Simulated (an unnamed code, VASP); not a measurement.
# Cross-check of AlP between VASP and the unnamed code

One calculation is typed for both programs; each brings its own data sets and cutoff. How far apart do they land? The cell is a member of a volume series, scaled by 0.985 from a relaxed one, so a pressure remains.

Main program and level: unnamed code; plane waves, with VASP 6.6.1 beside it; single point at PBE, single point at PBEsol with D3(BJ) and single point at BLYP.

**1. Set-up**

It takes space group F-43m (No. 216, cubic). Conventional cell: a = 5.478 Å, b = 5.478 Å, c = 5.478 Å, α = 90.00°, β = 90.00°, γ = 90.00°. Nearest to P lie 4 Al at 2.37 Å. Nearest to Al lie 4 P at 2.37 Å. Farther neighbours are not listed.

Structure file:

```
P Al
1.0
     0.00000    2.73891    2.73891
     2.73891    0.00000    2.73891
     2.73891    2.73891    0.00000
P Al
1 1
Direct
  0.25000 0.25000 0.25000
  0.00000 0.00000 0.00000
```

**2. VASP: single point, PBE, volume scaled by 0.985**

A single point gives forces, pressure and levels at one fixed geometry, so differences don't come from the geometry; what else differs is listed under the comparison.

Lines of VASP's logs that name or quote its potential files are left out.

The input asks for a relaxation, which ended at its first step since no free force or stress exceeded the threshold; so it serves as a single point.

The input, INCAR:

```
SYSTEM = AlP
PREC = Accurate
ENCUT = 450
EDIFF = 1E-06
NELM = 100
ISMEAR = 0
SIGMA = 0.03
LREAL = .FALSE.
ALGO = Normal
GGA = PE
NBANDS = 10
LORBIT = 11
LWAVE = .FALSE.
LCHARG = .FALSE.
KPAR = 8
IBRION = 2
NSW = 30
ISIF = 4
EDIFFG = -0.01
```

The input, POSCAR:

```
AlP
1.0
    0.0000000000      2.7389142497      2.7389142497
    2.7389142497      0.0000000000      2.7389142497
    2.7389142497      2.7389142497      0.0000000000
P Al
1 1
Direct
    0.2500000000      0.2500000000      0.2500000000
    0.0000000000      0.0000000000      0.0000000000
```

The input, KPOINTS:

```
Automatic mesh
0
Gamma
8 8 8
0 0 0
```

PAW data sets: P and Al (PBE family, release 64).

Launch:

```sh
$ mpirun -np 8 vasp_std
```

Numbers of over 12 decimals in the logs are rounded to 6 here.

Output:

```text
[banner, memory and clock lines left out]
running    8 mpi-ranks, on    1 nodes
 distrk:  each k-point on    1 cores,    8 groups
 distr:  one band on    1 cores,    1 groups

 POSCAR found type information on POSCAR P Al
 POSCAR found :  2 types and       2 ions
|                                                                             |
|           W    W    AA    RRRRR   N    N  II  N    N   GGGG   !!!           |
|           W    W   A  A   R    R  NN   N  II  NN   N  G    G  !!!           |
|           W    W  A    A  R    R  N N  N  II  N N  N  G       !!!           |
|           W WW W  AAAAAA  RRRRR   N  N N  II  N  N N  G  GGG   !            |
|           WW  WW  A    A  R   R   N   NN  II  N   NN  G    G                |
|           W    W  A    A  R    R  N    N  II  N    N   GGGG   !!!           |
|                                                                             |
|     For optimal performance we recommend to set                             |
|       NCORE = 2 up to number-of-cores-per-socket                            |
|     NCORE specifies how many cores store one orbital (NPAR=cpu/NCORE).      |
|     This setting can greatly improve the performance of VASP for DFT.       |
|     The default, NCORE=1 might be grossly inefficient on modern             |
|     multi-core architectures or massively parallel machines. Do your        |
|     Unfortunately you need to use the default for GW and RPA                |
|     calculations (for HF NCORE is supported but not extensively tested      |
|     yet).                                                                   |
|                                                                             |

 LDA part: xc-table for (Slater+PW92), standard interpolation
 POSCAR, INCAR and KPOINTS ok, starting setup
 FFT: planning ... GRIDC
 FFT: planning ... GRID_SOFT
 FFT: planning ... GRID
 WAVECAR not read
 entering main loop
       N       E                     dE             d eps       ncg     rms          rms(c)
DAV:   1     0.106459391049E+02    0.10646E+02   -0.27609E+03   580   0.532E+02
DAV:   2    -0.998317077128E+01   -0.20629E+02   -0.19603E+02   772   0.860E+01
DAV:   3    -0.107161493600E+02   -0.73298E+00   -0.73196E+00   738   0.168E+01
DAV:   4    -0.107209927489E+02   -0.48434E-02   -0.48432E-02   712   0.159E+00
DAV:   5    -0.107210583120E+02   -0.65563E-04   -0.65563E-04   718   0.177E-01    0.448E+00
DAV:   6    -0.104155496543E+02    0.30551E+00   -0.64968E-01   632   0.320E+00    0.285E+00
DAV:   7    -0.103735605817E+02    0.41989E-01   -0.22131E-01   730   0.205E+00    0.144E+00
DAV:   8    -0.103739658780E+02   -0.40530E-03   -0.15297E-02   666   0.652E-01    0.232E-01
DAV:   9    -0.103739031850E+02    0.62693E-04   -0.68567E-04   654   0.156E-01    0.954E-02
DAV:  10    -0.103740698119E+02   -0.16663E-03   -0.25997E-04   636   0.924E-02    0.136E-02
DAV:  11    -0.103740715470E+02   -0.17351E-05   -0.29160E-05   774   0.246E-02    0.992E-03
DAV:  12    -0.103740722011E+02   -0.65406E-06   -0.14493E-06   626   0.781E-03
   1 F= -.10374072E+02 E0= -.10374072E+02  d E =-.103741E+02
 curvature:   0.00 expect dE= 0.000E+00 dE for cont linesearch  0.000E+00
 trial: gam= 0.00000 g(F)=  0.920E-46 g(S)=  0.697E-33 ort = 0.000E+00 (trialstep = 0.100E+01)
 search vector abs. value=  0.100E-09
 reached required accuracy - stopping structural energy minimisation
```

OUTCAR, selected parts (step 2):

```text
ion  position               nearest neighbor table
   1  0.250  0.250  0.250-   2 2.37   2 2.37   2 2.37   2 2.37
   2  0.000  0.000  0.000-   1 2.37   1 2.37   1 2.37   1 2.37

  LATTYP: Found a face centered cubic cell.
 ALAT       =     5.4778284994

 Subroutine GETGRP returns: Found 24 space group operations
 (whereof 24 operations were pure point group operations)

The static configuration has the point symmetry T_d .

 Found     29 irreducible k-points:

   k-points           NKPTS =     29   k-points in BZ     NKDIM =     29   number of bands    NBANDS=     10

   dimension x,y,z NGX =    28 NGY =   28 NGZ =   28
   dimension x,y,z NGXF=    56 NGYF=   56 NGZF=   56

   ENCUT  =  450.0 eV  33.07 Ry    5.75 a.u.   6.70  6.70  6.70*2*pi/ulx,y,z

   NELECT =       8.0000    total number of electrons

 k-points in reciprocal lattice and weights: Automatic mesh
   0.00000000  0.00000000  0.00000000       0.002
   0.12500000  0.00000000  0.00000000       0.016
   0.25000000  0.00000000  0.00000000       0.016
   0.37500000  0.00000000  0.00000000       0.016
   0.50000000  0.00000000  0.00000000       0.008
   0.12500000  0.12500000  0.00000000       0.012
   0.25000000  0.12500000  0.00000000       0.047
   0.37500000  0.12500000  0.00000000       0.047
   0.50000000  0.12500000  0.00000000       0.047
[...]
-0.37500000  0.50000000  0.12500000       0.023
  -0.25000000  0.50000000  0.25000000       0.012

 average (electrostatic) potential at core
       1 -82.6632       2 -75.1556

 E-fermi :   4.6301

 k-point     1 :       0.0000    0.0000    0.0000
  band No.  band energies     occupation
      1      -6.9583      2.00000
      2       4.4911      2.00000
      3       4.4911      2.00000
      4       4.4911      2.00000
      5       7.7134      0.00000
      6       9.0392      0.00000
      7       9.0392      0.00000
      8       9.0392      0.00000
      9      13.3151      0.00000
    ...

 k-point     2 :       0.1250    0.0000    0.0000
  band No.  band energies     occupation
      1      -6.7879      2.00000
      2       3.2715      2.00000
      3       4.3443      2.00000
      4       4.3443      2.00000
      5       8.1476      0.00000
      6       9.3201      0.00000
      7       9.3201      0.00000
      8       9.5443      0.00000
      9      12.8306      0.00000
    ...

 k-point     3 :       0.2500    0.0000    0.0000
  band No.  band energies     occupation
      1      -6.3087      2.00000
      2       1.3357      2.00000
      3       4.0523      2.00000
      4       4.0523      2.00000
      5       7.7802      0.00000
      6       9.6276      0.00000
      7       9.6276      0.00000
      8      11.3650      0.00000
      9      12.8063      0.00000
    ...

  Total        0.3363826      0.3363826      0.3363826     -0.0000000      0.0000000     -0.0000000
  in kB       13.1153164     13.1153164     13.1153164     -0.0000000      0.0000000     -0.0000000
  external PRESSURE =      13.1153164 kB  Pullay stress =       0.0000000 kB

  energy-cutoff  :      450.00
  volume of cell :       41.09
      direct lattice vectors                 reciprocal lattice vectors
     0.000000000  2.738914250  2.738914250    -0.182554091  0.182554091  0.182554091
     2.738914250  0.000000000  2.738914250     0.182554091 -0.182554091  0.182554091
     2.738914250  2.738914250  0.000000000     0.182554091  0.182554091 -0.182554091

 POSITION                                       TOTAL-FORCE (eV/Angst)
 -----------------------------------------------------------------------------------
      1.36946      1.36946      1.36946         0.000000      0.000000      0.000000
      0.00000      0.00000      0.00000        -0.000000     -0.000000     -0.000000
 -----------------------------------------------------------------------------------
    total drift:                               -0.000000     -0.000000     -0.000000

  FREE ENERGIE OF THE ION-ELECTRON SYSTEM (eV)
  ---------------------------------------------------
  free  energy   TOTEN  =       -10.3740722011 eV

  energy  without entropy=      -10.3740722011  energy(sigma->0) =      -10.37407220

 reached required accuracy - stopping structural energy minimisation

 total charge
# of ion       s       p       d       tot
------------------------------------------
    1        1.010   1.591   0.000   2.601
    2        0.395   0.381   0.000   0.776
--------------------------------------------------
tot          1.405   1.972   0.000   3.377

[... 3 further parts left out ...]
```

The run keeps the 24 symmetry operations of its start, so it cannot find a distortion of lower symmetry.

**3. The unnamed code: single point, PBE, volume scaled by 0.985**

The unnamed code runs on its default PAW (the set named soft_2) files.

The same cell, functional, mesh and smearing now go to the unnamed code, which takes its cutoff from its data sets.

The input, input.yaml:

```yaml
crystal:
  lattice:
    - [0.0, 2.73891425, 2.73891425]
    - [2.73891425, 0.0, 2.73891425]
    - [2.73891425, 2.73891425, 0.0]
  atoms:
    - { symbol: P, position: [0.25, 0.25, 0.25] }
    - { symbol: Al, position: [0.0, 0.0, 0.0] }
hamiltonian:
  xc: pbe
  pseudopotentials: { kind: paw }
kpoints:
  mp_grid: { grid: [8, 8, 8] }
scf:
  occupations: { method: gaussian, width: 0.03 }
  n_extra_bands: 4
output:
  forces: true
  stress: true
  eigenvalues: true
```

Launch:

```sh
$ dft run input.yaml --threads 2 --pin off --max-ram 4608MiB --backend cpu --events-out ev --progress --plain --runs-dir out
```

Output:

```text
scf.n_extra_bands = 4 over 4 filled bands (N_el = 8.0): the run solves 8 bands
Engine: dft, aarch64-unknown-linux-gnu
Pseudopotentials: kind: paw
Pseudopotential: P, paw, valence charge 5, recommended cutoff 420 eV (normal), P.paw
Pseudopotential: Al, paw, valence charge 3, recommended cutoff 420 eV (normal), Al.paw
Functional definition: PBE
  parameter kappa = 0.804
  parameter beta = 0.066725
  exchange = pbe_x(kappa = kappa, mu = beta*pi^2/3)
  correlation = pbe_c(beta = beta)
Crystal: 2 atoms, lattice volume = 41.093 Å³
Basis set: ecut = 420 eV, 821 PW (Γ), exchange–correlation on 54×54×54 points (8 copies of the dense FFT grid, shifted against one another)
Bands: 8, of which v1, the nominal top of the filled ones, is band 4 counted from 1 (3 counted from 0)
Symmetry: 24 space group operations
Space group: F-43m (ITA 216), of the structure as read, at distance tolerance 3.5e-5 Å
k-points: 29 of 512 (time reversal used)
Non-local potential: P, projectors of the file, l = 0: 2, l = 1: 2, l = 2: 2
Non-local potential: Al, projectors of the file, l = 0: 2, l = 1: 2, l = 2: 1
PAW form: soft (Blöchl's): semilocal exchange-correlation on the pseudo side does not see the compensation charge
PAW one-centre angular grid: P, 110 points (default); XC on 64 Gauss nodes
PAW one-centre angular grid: Al, 110 points (default); XC on 64 Gauss nodes
Initial density: superposition of atomic densities (neutral atoms: chi_scale 0, normalization atom), corrected by the library's trained network
Initial wavefunctions: pseudopotential atomic-orbital guess
Functional: x = pbe(κ = 0.804, μ = 0.219515), c = pbe(β = 0.066725)
SCF iter   1: F=—  HF=-1294.440493 eV  |F-HF|=—  |Δ(HF+E_count)|=         —  Δρ=1.27e-3  dr2=1.11e-3  ethr=1.77e-3  ⟨swp⟩=6.3  Hψ=2215  notcnv=0
preconditioner: auto → none  [insulator: Δε(μ)=1.585 eV  Ē_g=9.924 eV  σ=0.030 eV  W_gap=1.00  n_scr=8 (ndim 8)  ℏωp=16.4 eV  f_vac=0.000  D(μ)=0.00/eV (n_scr^D=0)  ε∞_Penn≈3.7]
SCF iter   2: F=—  HF=-1294.440307 eV  |F-HF|=—  |Δ(HF+E_count)|=   1.86e-4  Δρ=3.79e-4  dr2=4.70e-5  ethr=1.38e-5  ⟨swp⟩=2.2  Hψ=628  notcnv=0
SCF iter   3: F=—  HF=-1294.440364 eV  |F-HF|=—  |Δ(HF+E_count)|=   5.72e-5  Δρ=1.58e-4  dr2=6.74e-6  ethr=5.87e-7  ⟨swp⟩=2.2  Hψ=339  notcnv=0
SCF iter   4: F=—  HF=-1294.440374 eV  |F-HF|=—  |Δ(HF+E_count)|=   1.06e-5  Δρ=1.75e-5  dr2=2.02e-7  ethr=8.43e-8  ⟨swp⟩=2.5  Hψ=352  notcnv=0
iter 5 did not close the SCF: its close was put off for the readings that it lacked (scf_convergence_deferred on its scf_iter line)
SCF iter   5: F=-1294.440374 eV  HF=-1294.440374 eV  |F-HF|=2.86e-8  |Δ(HF+E_count)|=   5.13e-8  Δρ=7.82e-6  dr2=3.91e-8  ethr=2.53e-9  ⟨swp⟩=2.2  Hψ=361  notcnv=0
SCF iter   6: F=-1294.440374 eV  HF=-1294.440374 eV  |F-HF|=3.02e-9  |Δ(HF+E_count)|=   1.15e-8  Δρ=2.63e-6  dr2=4.23e-9  ethr=4.88e-10  ⟨swp⟩=3.9  Hψ=1376  notcnv=0
SCF 1 converged in 6 iterations: F = -1294.440374 eV  dr2 = 4.23e-9
  greatest PAW one-centre occupation: 0.780 electrons in one spin orbital (limit 2), on the P atom at site 0 (counted from 0), in its partial waves of l = 0
SCF converged after 6 iterations
Free energy (F): -1294.440374 eV
Harris-Foulkes:  -1294.440374 eV  (|F-HF|=3.02e-9)
Internal energy: -1294.440374 eV  (E = F + TS)
E sigma→0 (E₀):  -1294.440374 eV
Fermi energy:    5.751454 eV
--- Per-component energies (eV) ---
  E_band       = 4.275668
  E_kinetic    = 93.629390
  E_local      = -82.932204  (includes V_loc(G=0)·N_el)
  E_nonlocal   = 44.577378
  E_hartree    = 25.162979
  E_xc         = -101.472362
  E_vxc        = -89.973431  (∫ρ·V_xc dr)
  E_paw        = -1036.895686  (= ΣΔE_a)
  E_vpaw       = -11.351047  (= ΣTr[D̂ρ^β])
  E_aug_tail   = 0.000001  (compensation charges beyond the density's cutoff)
  E_ewald      = -236.509870
  E_smearing   = -0.000000  (= −TS)
  E_closure    = -0.000000  (closes the sum)
  Σ components = -1294.440374   (vs F -1294.440374, Δ=0.00e0)
--- Forces (eV/Å), atoms counted from 1 ---
  atom   1  P     -0.00000000     0.00000000    -0.00000000
  atom   2  Al     0.00000000    -0.00000000     0.00000000
  max |Σ_I F_I| component: 2.08e-17 eV/Å
--- Stress (GPa, compression-positive) ---
        1.399442       0.000000       0.000000
        0.000000       1.399442       0.000000
       -0.000000       0.000000       1.399442
  P = ⅓ Tr σ = 1.3994 GPa (13.994 kbar)
--- Band table (eV; the first three rows and the last of 29) ---
  k-point 0: bands = ["-6.4929", "4.9511", "4.9511", "4.9511", "8.1751", "9.5008", "9.5008", "9.5008"]
  k-point 1: bands = ["-6.3226", "3.7330", "4.8047", "4.8047", "8.6101", "9.7805", "9.7805", "10.0039"]
  k-point 2: bands = ["-5.8437", "1.7987", "4.5136", "4.5136", "8.2430", "10.0853", "10.0853", "11.8235"]
  k-point 28: bands = ["-4.1390", "0.0623", "1.8204", "2.1754", "9.2696", "10.8421", "11.0819", "11.2979"]
```

Wall time 0.75 s (2 threads of Arm Neoverse V1, shared host); peak memory 0.28 GiB; 1.3 s of CPU time.

In the SCF lines HF is the Harris–Foulkes energy and dr2 the Hartree energy of the density residual, in eV; the loop may stop once dr2 is under the threshold and the program's other checks hold. Hψ counts applications of the Hamiltonian.

The run ends at a pressure of 1.40 GPa.

**4. Differences**

Known differences besides the potentials themselves: the cutoff is 420 eV in the unnamed code and 450 eV in VASP; VASP leaves aspherical gradient terms in its spheres out (LASPH is not set), the unnamed code keeps them. Total energies have different zeros and are not compared.

The two programs side by side:

```
              quantity  unnamed  VASP  difference
        pressure (GPa)    1.40   1.31       +0.09
gap on the k mesh (eV)   1.601  1.599      +0.002
```

A gap on the mesh is an upper bound, since the band edges may lie between its points. The unnamed code's pressure holds a Pulay correction of 0.03 GPa; VASP's holds none.

**5. The unnamed code: single point, PBEsol with D3(BJ), volume scaled by 1.015**

With cell and atoms fixed, the geometry can't cause a difference; cores, projectors, grids and the points listed under the comparison can. The cell compared in this pair holds 40.59 Å³, against 41.09 Å³ for the pair before.

The cell is a member of a volume series, scaled by 1.015 from a relaxed one, so a pressure remains.

input.yaml, the sections that differ from step 3:

```yaml
crystal:
  lattice:
    - [0.0, 2.72764193, 2.72764193]
    - [2.72764193, 0.0, 2.72764193]
    - [2.72764193, 2.72764193, 0.0]
  atoms:
    - { symbol: P, position: [0.25, 0.25, 0.25] }
    - { symbol: Al, position: [0.0, 0.0, 0.0] }
hamiltonian:
  xc: pbesol
  pseudopotentials: { kind: paw }
  dispersion: d3bj
# kpoints, scf, output: as in step 3
```

Output:

```text
[...]
Crystal: 2 atoms, lattice volume = 40.587 Å³
Basis set: ecut = 420 eV, 821 PW (Γ), exchange–correlation on 54×54×54 points (8 copies of the dense FFT grid, shifted against one another)
Bands: 8, of which v1, the nominal top of the filled ones, is band 4 counted from 1 (3 counted from 0)
Symmetry: 24 space group operations
[...]
k-points: 29 of 512 (time reversal used)
[...]
Free energy (F): -1266.272096 eV
[...]
Internal energy: -1266.272096 eV  (E = F + TS)
E sigma→0 (E₀):  -1266.272096 eV
Fermi energy:    5.735213 eV
[...]
--- Stress (GPa, compression-positive) ---
       -1.358385      -0.000000      -0.000000
        0.000000      -1.358385       0.000000
        0.000000       0.000000      -1.358385
  P = ⅓ Tr σ = -1.3584 GPa (-13.584 kbar)
--- Band table (eV; the first three rows and the last of 29) ---
[...]
[key lines of the parts left out:]
SCF converged after 6 iterations
```

Run time: 0.76 s. Hardware: 2 threads; peak memory 0.28 GiB; 1.4 s of CPU time.

The run ends at a pressure of -1.36 GPa.

(Continued in part 2 of 2.)

[Lines on the potential files, build, host, timing and source positions are cut from VASP's logs without a mark.]

[Logs are printed without paths, hosts, clocks, repeated set-up lines and the standing remarks that a program may print on its own settings, such as how far it seeks lower states.]

[Hosts, paths, dates, database ids (printed as entryN), source tags and the programs' standing remarks are cut or masked in the printed files.]
